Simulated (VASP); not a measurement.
# Mg16HO15 (a cell with a defect) in VASP: notebook

Aim: see how the results for Mg16HO15 (a cell with a defect) move with the level of theory and the settings. Levels: PBE, r2SCAN, HSE06. Tasks: single point.

Program: VASP 6.6.1. These are calculated values, not measurements. Logs are shortened: lines on timing, memory, paths and dates and some standing lists are left out, and cuts for length are marked.

### Step 1. The cell of the first run

The cell holds a defect, 32 atoms: a = 7.369 Å, b = 7.369 Å, c = 7.369 Å, α = 109.47°, β = 109.47°, γ = 109.47°.

### Step 2. Single point, PBE

Contents of INCAR:

```
SYSTEM = Mg16HO15
PREC = Accurate
ENCUT = 520
EDIFF = 1E-6
ISMEAR = 0
SIGMA = 0.01
LREAL = Auto
LASPH = .True.
NELM = 60
ALGO = Normal
ISIF = 2
LWAVE = .False.
LCHARG = .False.
GGA = PE
NELECT = 122.0
NBANDS = 84
```

Contents of KPOINTS:

```
Automatic mesh
0
Gamma
  1 1 1
  0.25 0.25 0.25
```

Contents of POSCAR:

```
Mg16HO15
1.0
   -4.2543812300      4.2543812300      4.2543812300
    4.2543812300     -4.2543812300      4.2543812300
    4.2543812300      4.2543812300     -4.2543812300
Mg O H
16 15 1
Direct
    0.0005090815      0.0002144343     -0.0008205872
    0.0003765485      0.2502071102      0.7490932657
    0.0005923653      0.5003415528      0.4991379106
    0.0004654329      0.7502106598      0.2491222167
    0.2504496769      0.0003337195      0.7492375082
    0.2405302603      0.2403051178      0.4991349300
    0.2406952446      0.5002471063      0.2392277797
    0.2505237153      0.7501910589     -0.0008860945
    0.5003855642      0.0002221538      0.4991823054
    0.5005410083      0.2403670928      0.2392476070
    0.5005567031      0.5002290945     -0.0009358860
    0.5005884242      0.7602655383      0.7590958505
    0.7504810458      0.0002399324      0.2491688928
    0.7505429955      0.2502385229     -0.0008236002
    0.7604695076      0.5002570608      0.7590916713
    0.7603884627      0.7601631636      0.4991032622
    0.0004229447      0.0002619518      0.4990509012
    0.0046970489      0.2523872886      0.2511956356
    0.0004830913      0.5002678387     -0.0008794388
   -0.0037114832      0.7481966511      0.7469959929
    0.2525332680      0.0044724034      0.2511828636
    0.2525963674      0.2523428757      0.0032228869
    0.2525786299      0.5002824994      0.7469975040
    0.2525789048      0.7482085150      0.4991131297
    0.5004859131      0.0002920300     -0.0009037013
    0.5004599295      0.2524135534      0.7470092024
    0.5004546422      0.7481579666      0.2511038521
    0.7483861865     -0.0038943716      0.7470044004
    0.7483680064      0.2523890694      0.4991426575
    0.7483539660      0.5002962186      0.2511688931
    0.7483739574      0.7481190094     -0.0051297252
    0.5005902141      0.5006008042      0.4992106549
```

Potentials or basis: VASP PAW PBE potentials, release 64 (Mg, O, H).

Command:

```console
$ cat potpaw_PBE.64/Mg/POTCAR potpaw_PBE.64/O/POTCAR potpaw_PBE.64/H/POTCAR > POTCAR
$ mpirun -np 1 vasp_std > vasp.out
```

OUTCAR:

```text
SYSTEM = Mg16HO15
   PREC = Accurate
   ENCUT = 520
   EDIFF = 1E-6
   ISMEAR = 0
   LREAL = Auto
   LASPH = .True.
   NELM = 60
   ISIF = 2
   GGA = PE
   NELECT = 122.0

 ion  position               nearest neighbor table
   1  0.001  0.000  0.999-  21 2.13  31 2.13  20 2.13  18 2.13  22 2.13  28 2.13   5 3.01   4 3.01
                            14 3.01  13 3.01   8 3.01   2 3.01  12 3.01   6 3.01  15 3.01  10 3.01
   2  0.000  0.250  0.749-  19 2.13  17 2.13  28 2.14  29 2.14  22 2.15  23 2.15  15 2.95  16 2.95
                             6 2.95   7 2.95  14 3.01  13 3.01   5 3.01   8 3.01   9 3.01   1 3.01
   3  0.001  0.500  0.499-  24 2.13  23 2.13  18 2.13  20 2.13  30 2.13  29 2.13   4 3.01  14 3.01
                             8 3.01   5 3.01   2 3.01  13 3.01   6 3.01  12 3.01   7 3.01  16 3.01
   4  0.000  0.750  0.249-  19 2.13  17 2.13  30 2.14  24 2.14  31 2.15  21 2.15  15 2.95  16 2.95
                             6 2.95   7 2.95   3 3.01  11 3.01   9 3.01   1 3.01  14 3.01  13 3.01
   5  0.250  0.000  0.749-  25 2.13  17 2.13  22 2.14  20 2.14  26 2.15  24 2.15  10 2.95  16 2.95
                             6 2.95  12 2.95   1 3.01  11 3.01   2 3.01   9 3.01   3 3.01   8 3.01
   6  0.241  0.240  0.499-  17 2.04  26 2.11  21 2.11  23 2.11  18 2.11  32 2.21  13 2.95   5 2.95
                             4 2.95   2 2.95  11 3.01   9 3.01   1 3.01   3 3.01   7 3.13  10 3.13
   7  0.241  0.500  0.239-  19 2.04  27 2.11  22 2.11  18 2.11  24 2.11  32 2.21   8 2.95   2 2.95
                            14 2.95   4 2.95   9 3.01   3 3.01  11 3.01   1 3.01  16 3.13  10 3.13
   8  0.251  0.750  0.999-  19 2.13  25 2.13  27 2.14  23 2.14  21 2.15  20 2.15  15 2.95   7 2.95
                            12 2.95  10 2.95  13 3.01   3 3.01   2 3.01  11 3.01   5 3.01   1 3.01
   9  0.500  0.000  0.499-  24 2.13  28 2.13  26 2.13  21 2.13  29 2.13  27 2.13   4 3.01   2 3.01
[... 17 lines left out ...]
  19  0.000  0.500  0.999-  15 2.04   7 2.04   4 2.13   8 2.13   2 2.13  14 2.13
  20  0.996  0.748  0.747-  16 2.11  15 2.11   1 2.13   3 2.13   5 2.14   8 2.15
  21  0.253  0.004  0.251-   6 2.11  10 2.11   1 2.13   9 2.13   4 2.15   8 2.15
  22  0.253  0.252  0.003-   7 2.11  10 2.11  11 2.13   1 2.13   5 2.14   2 2.15
[... 8 lines left out ...]
  31  0.748  0.748  0.995-  12 2.11  15 2.11  11 2.13   1 2.13   4 2.15  13 2.15
  32  0.501  0.501  0.499-  16 2.21   7 2.21  12 2.21  15 2.21  10 2.21   6 2.21

  LATTYP: Found a body centered cubic cell.
 ALAT       =     8.5087624600

  Lattice vectors:

 A1 = (  -4.2543812300,   4.2543812300,   4.2543812300)
 A2 = (   4.2543812300,  -4.2543812300,   4.2543812300)
 A3 = (   4.2543812300,   4.2543812300,  -4.2543812300)

Analysis of symmetry for initial positions (statically):
=====================================================================
 Subroutine PRICEL returns:
 Original cell was already a primitive cell.

 Routine SETGRP: Setting up the symmetry group for a
 body centered cubic supercell.

 Subroutine GETGRP returns: Found  1 space group operations
 (whereof  1 operations were pure point group operations)
 out of a pool of 48 trial point group operations.

[... 167 lines left out ...]
   IALGO  =     38    algorithm
   IMIX   =      4    mixing-type and parameters
     AMIX     =   0.40;   BMIX     =  1.00
     AMIX_MAG =   1.60;   BMIX_MAG =  1.00
  volume/ion in A,a.u.               =       9.63        64.96
  Fermi-wavevector in a.u.,A,eV,Ry     =   1.202278  2.271977 19.666858  1.445473
  Thomas-Fermi vector in A             =   2.338064
   LORBIT       =      0    0 simple, 1 ext, 2 COOP (PROOUT), +10 PAW based schemes
   GGA     = PE    functional components
   LHFCALC =     F    Hartree Fock is set to
   AEXX    =    0.0000 exact exchange contribution
   IVDW    =     0    specifies the selected vdW correction
   LEPSILON=     F    determine dielectric tensor
   LRPA    =     F    only Hartree local field effects (RPA)
 non-spin polarized calculation
 Gauss-broadening in eV      SIGMA  =   0.01
  energy-cutoff  :      520.00
  volume of cell :      308.01
 maximum number of plane-waves:      8280
 NGX is ok and might be reduce to    54
   NGX = 27   NGY = 27   NGZ = 27

 number of electron     122.0000010 magnetization

 Free energy of the ion-electron system (eV)
  ---------------------------------------------------
  ext. energy  EPLUGINS =         0.00000000
  ---------------------------------------------------
  free energy    TOTEN  =      -189.43547333 eV

  energy without entropy =     -189.43547333  energy(sigma->0) =     -189.43547333

 E-fermi :   2.6602     XC(G=0): -10.7963

 val. band max:        2.5511150163   @ k =   0.2500   0.2500   0.2500
 cond. band min:       8.8898244395   @ k =   0.2500   0.2500   0.2500
 fundamental gap:      6.3387094232
 Fermi energy:         2.6601939962

 k-point     1 :       0.2500    0.2500    0.2500
  band No.  band energies     occupation
      1     -13.7037      2.00000
      2     -13.7036      2.00000
      3     -13.7030      2.00000
      4     -13.4830      2.00000
      5     -13.0438      2.00000
      6     -13.0436      2.00000
[... 65 lines left out ...]
     72      12.2948      0.00000
     73      12.2952      0.00000
 [bands above 73 left out]

------------------------ aborting loop because EDIFF is reached ----------------------------------------

  FORCE on cell =-STRESS in cart. coord.  units (eV):
  Direction    XX          YY          ZZ          XY          YZ          ZX
  --------------------------------------------------------------------------------------
  -------------------------------------------------------------------------------------
  Total       -8.1061909     -8.1099282     -8.1051267     -0.0012202     -0.0021019     -0.0031515
  in kB      -42.1655926    -42.1850325    -42.1600570     -0.0063473     -0.0109336     -0.0163931
  external PRESSURE =     -42.1702274 kB  Pullay stress =       0.0000000 kB

 VOLUME and BASIS-vectors are now :
 -----------------------------------------------------------------------------
  energy-cutoff  :      520.00
  volume of cell :      308.01
      direct lattice vectors                 reciprocal lattice vectors
    -4.254381230  4.254381230  4.254381230     0.000000000  0.117525904  0.117525904
     4.254381230 -4.254381230  4.254381230     0.117525904  0.000000000  0.117525904
     4.254381230  4.254381230 -4.254381230     0.117525904  0.117525904  0.000000000

 POSITION                                       TOTAL-FORCE (eV/Angst)
 -----------------------------------------------------------------------------------
      4.24964      4.25214     -4.24781         0.000453     -0.003250      0.002437
      4.24980      2.12405     -2.12085         0.000503      0.002449      0.004280
      4.24965     -0.00260      0.00764         0.002089     -0.000196     -0.005339
      4.24956     -2.12984      2.13380         0.001423     -0.000207      0.001601
      2.12345      4.25163     -2.12061        -0.004868     -0.000442      0.001428
      2.12255      2.12447     -0.07785         0.000786     -0.002491     -0.023074
[... 24 lines left out ...]
      4.23147      4.23364      2.13409        -0.003299     -0.004301      0.002195
      2.12388      2.12379      2.13562        -0.005077      0.000112     -0.002501
 -----------------------------------------------------------------------------------
    total drift:                                0.011425      0.007425     -0.019090

  FREE ENERGIE OF THE ION-ELECTRON SYSTEM (eV)
  ---------------------------------------------------
  free  energy   TOTEN  =      -189.4354733281 eV

  energy  without entropy=     -189.4354733281  energy(sigma->0) =     -189.43547333
```

OSZICAR:

```text
N       E                     dE             d eps       ncg     rms          rms(c)
DAV:   1     0.649938247954E+03    0.64994E+03   -0.59414E+04   168   0.132E+03
DAV:   2    -0.162095464032E+03   -0.81203E+03   -0.79510E+03   208   0.286E+02
DAV:   3    -0.212548836382E+03   -0.50453E+02   -0.50223E+02   200   0.747E+01
DAV:   4    -0.212992765507E+03   -0.44393E+00   -0.44323E+00   200   0.775E+00
DAV:   5    -0.212997526810E+03   -0.47613E-02   -0.47592E-02   216   0.744E-01    0.279E+01
DAV:   6    -0.189753594052E+03    0.23244E+02   -0.10093E+02   196   0.325E+01    0.896E+00
DAV:   7    -0.189579525663E+03    0.17407E+00   -0.19091E+00   192   0.501E+00    0.557E+00
DAV:   8    -0.189459489310E+03    0.12004E+00   -0.69228E-01   196   0.427E+00    0.123E+00
DAV:   9    -0.189434048532E+03    0.25441E-01   -0.69919E-02   216   0.989E-01    0.403E-01
DAV:  10    -0.189435827944E+03   -0.17794E-02   -0.24656E-02   200   0.535E-01    0.187E-01
DAV:  11    -0.189435625981E+03    0.20196E-03   -0.64955E-04   192   0.985E-02    0.150E-01
DAV:  12    -0.189435564331E+03    0.61650E-04   -0.13575E-03   208   0.168E-01    0.819E-02
DAV:  13    -0.189435496300E+03    0.68030E-04   -0.38360E-04   200   0.726E-02    0.424E-02
DAV:  14    -0.189435475621E+03    0.20679E-04   -0.87322E-05   200   0.396E-02    0.136E-02
DAV:  15    -0.189435474211E+03    0.14098E-05   -0.10611E-05   200   0.125E-02    0.788E-03
DAV:  16    -0.189435473328E+03    0.88328E-06   -0.89716E-06   200   0.110E-02
   1 F= -.18943547E+03 E0= -.18943547E+03  d E =-.226131E-53
```

stdout:

```text
POSCAR found type information on POSCAR MgO H
 POSCAR found :  3 types and      32 ions
 scaLAPACK will be used
 LDA part: xc-table for (Slater+PW92), standard interpolation
 POSCAR, INCAR and KPOINTS ok, starting setup
 FFT: planning ... GRIDC
 FFT: planning ... GRID_SOFT
 FFT: planning ... GRID
 WAVECAR not read
 entering main loop
 the old and the new charge density differ
 old charge density:   123.00000 new  122.00000
    0.279E+01
```

Run time: 48 s. Hardware: 1 thread of Intel Xeon 6975P-C (Granite Rapids), shared host; peak memory 0.41 GiB.

What came out:

```yaml
Free_energy: -189.4355 eV
Largest_force: 0.034 eV/Å
```

Forces in eV/Å, atoms in the order of the input:
```
Mg   0.000 -0.003  0.002
Mg   0.001  0.002  0.004
Mg   0.002  0.000 -0.005
Mg   0.001  0.000  0.002
Mg  -0.005  0.000  0.001
Mg   0.001 -0.002 -0.023
Mg   0.002 -0.034  0.000
Mg   0.003 -0.002  0.001
Mg  -0.002 -0.003  0.006
Mg  -0.028 -0.002  0.000
Mg   0.005 -0.004 -0.003
Mg   0.025 -0.004 -0.004
Mg   0.001 -0.003  0.000
Mg   0.002 -0.003  0.001
Mg  -0.001  0.022  0.002
Mg   0.001 -0.001  0.028
O    0.002  0.004 -0.004
O    0.000  0.007  0.004
O    0.001  0.005 -0.003
O   -0.001 -0.002 -0.005
O    0.004  0.004  0.007
O    0.008  0.007 -0.003
O   -0.005  0.000  0.004
O   -0.006  0.005 -0.001
O    0.002  0.004 -0.002
O   -0.004 -0.002  0.004
O    0.002  0.009 -0.005
O   -0.004  0.001 -0.005
O    0.000 -0.005  0.000
O    0.000  0.006 -0.002
O   -0.003 -0.004  0.002
H   -0.005  0.000 -0.003
```

Caveat: the k points lie up to 1.04 Å⁻¹ apart; the cell carries a net charge on a neutralising background, which shifts energy and pressure; the cell is charged against a uniform background, so pressure and absolute levels hang on convention.

### Step 3. Single point, r2SCAN

Changes to POSCAR since step 2:

```diff
@@ -2,5 +2,5 @@
 1.0
-   -4.2543812300      4.2543812300      4.2543812300
-    4.2543812300     -4.2543812300      4.2543812300
-    4.2543812300      4.2543812300     -4.2543812300
+   -4.2543812303      4.2543812303      4.2543812303
+    4.2543812303     -4.2543812303      4.2543812303
+    4.2543812303      4.2543812303     -4.2543812303
 Mg O H
```

Contents of INCAR.step1:

```
SYSTEM = Mg16HO15
PREC = Accurate ; ENCUT = 520
ISMEAR = -1 ; SIGMA = 0.01
LREAL = Auto ; LASPH = .TRUE.
NELM = 100 ; NELECT = 122.0
NBANDS = 84 ; GGA = PE
ALGO = Normal ; EDIFF = 1E-4
LWAVE = .TRUE. ; LCHARG = .FALSE.
```

Contents of INCAR.step2:

```
SYSTEM = Mg16HO15
PREC = Accurate ; ENCUT = 520
EDIFF = 1E-6 ; ISMEAR = -1
SIGMA = 0.01 ; LREAL = Auto
LASPH = .TRUE. ; NELM = 100
ALGO = Normal ; ISIF = 2
LWAVE = .FALSE. ; LCHARG = .FALSE.
METAGGA = R2SCAN ; LMIXTAU = .TRUE.
NELECT = 122.0 ; NBANDS = 84
ISTART = 1
```

KPOINTS is that of step 2.

Potentials or basis: VASP PAW PBE potentials, release 64 (Mg, O, H).

Command:

```console
$ cat potpaw_PBE.64/Mg/POTCAR potpaw_PBE.64/O/POTCAR potpaw_PBE.64/H/POTCAR > POTCAR
$ cp INCAR.step1 INCAR
$ mpirun -np 1 vasp_std > vasp.out
$ cp INCAR.step2 INCAR
$ mpirun -np 1 vasp_std > vasp.out
```

Wall time 2.8 min (1 thread of Intel Xeon 6975P-C (Granite Rapids), shared host); peak memory 0.47 GiB.

The run converged. Its results:

```yaml
Free_energy: -255.7894 eV
Largest_force: 0.156 eV/Å
```

Forces in eV/Å, atoms in the order of the input:
```
Mg  -0.001 -0.004  0.004
Mg  -0.001  0.003  0.003
Mg   0.001 -0.001 -0.004
Mg   0.000  0.001  0.000
Mg  -0.004 -0.001  0.000
Mg   0.000 -0.003 -0.148
Mg   0.001 -0.156  0.001
Mg   0.004 -0.002  0.002
Mg  -0.003 -0.003  0.007
Mg  -0.150 -0.003  0.001
Mg   0.004 -0.005 -0.002
Mg   0.149 -0.004 -0.002
Mg   0.002 -0.004 -0.001
Mg   0.004 -0.003  0.002
Mg  -0.002  0.145  0.004
Mg   0.000 -0.002  0.150
O    0.002  0.004 -0.006
O    0.000  0.007  0.003
O    0.000  0.006 -0.003
O   -0.001 -0.001 -0.004
O    0.004  0.004  0.006
O    0.008  0.007 -0.003
O   -0.004  0.000  0.003
O   -0.006  0.005 -0.001
O    0.004  0.004 -0.002
O   -0.004 -0.002  0.003
O    0.002  0.009 -0.004
O   -0.003  0.000 -0.005
O    0.000 -0.004  0.001
O    0.000  0.006 -0.002
O   -0.003 -0.004  0.002
H   -0.005  0.000 -0.003
```

Levels at points of the mesh, in eV from the Fermi level:
```
           k point  band 59  band 60  band 61  band 62  band 63  band 64
(0.25, 0.25, 0.25)    -0.33    -0.33    -0.33     6.80     6.80     6.80
```

Caveat: the k points lie up to 1.04 Å⁻¹ apart; the cell carries a net charge on a neutralising background, which shifts energy and pressure; the cell is charged against a uniform background, so pressure and absolute levels hang on convention; the PAW data sets were made with another functional, which shifts forces and pressure a little.

[end of part 1 of 2]
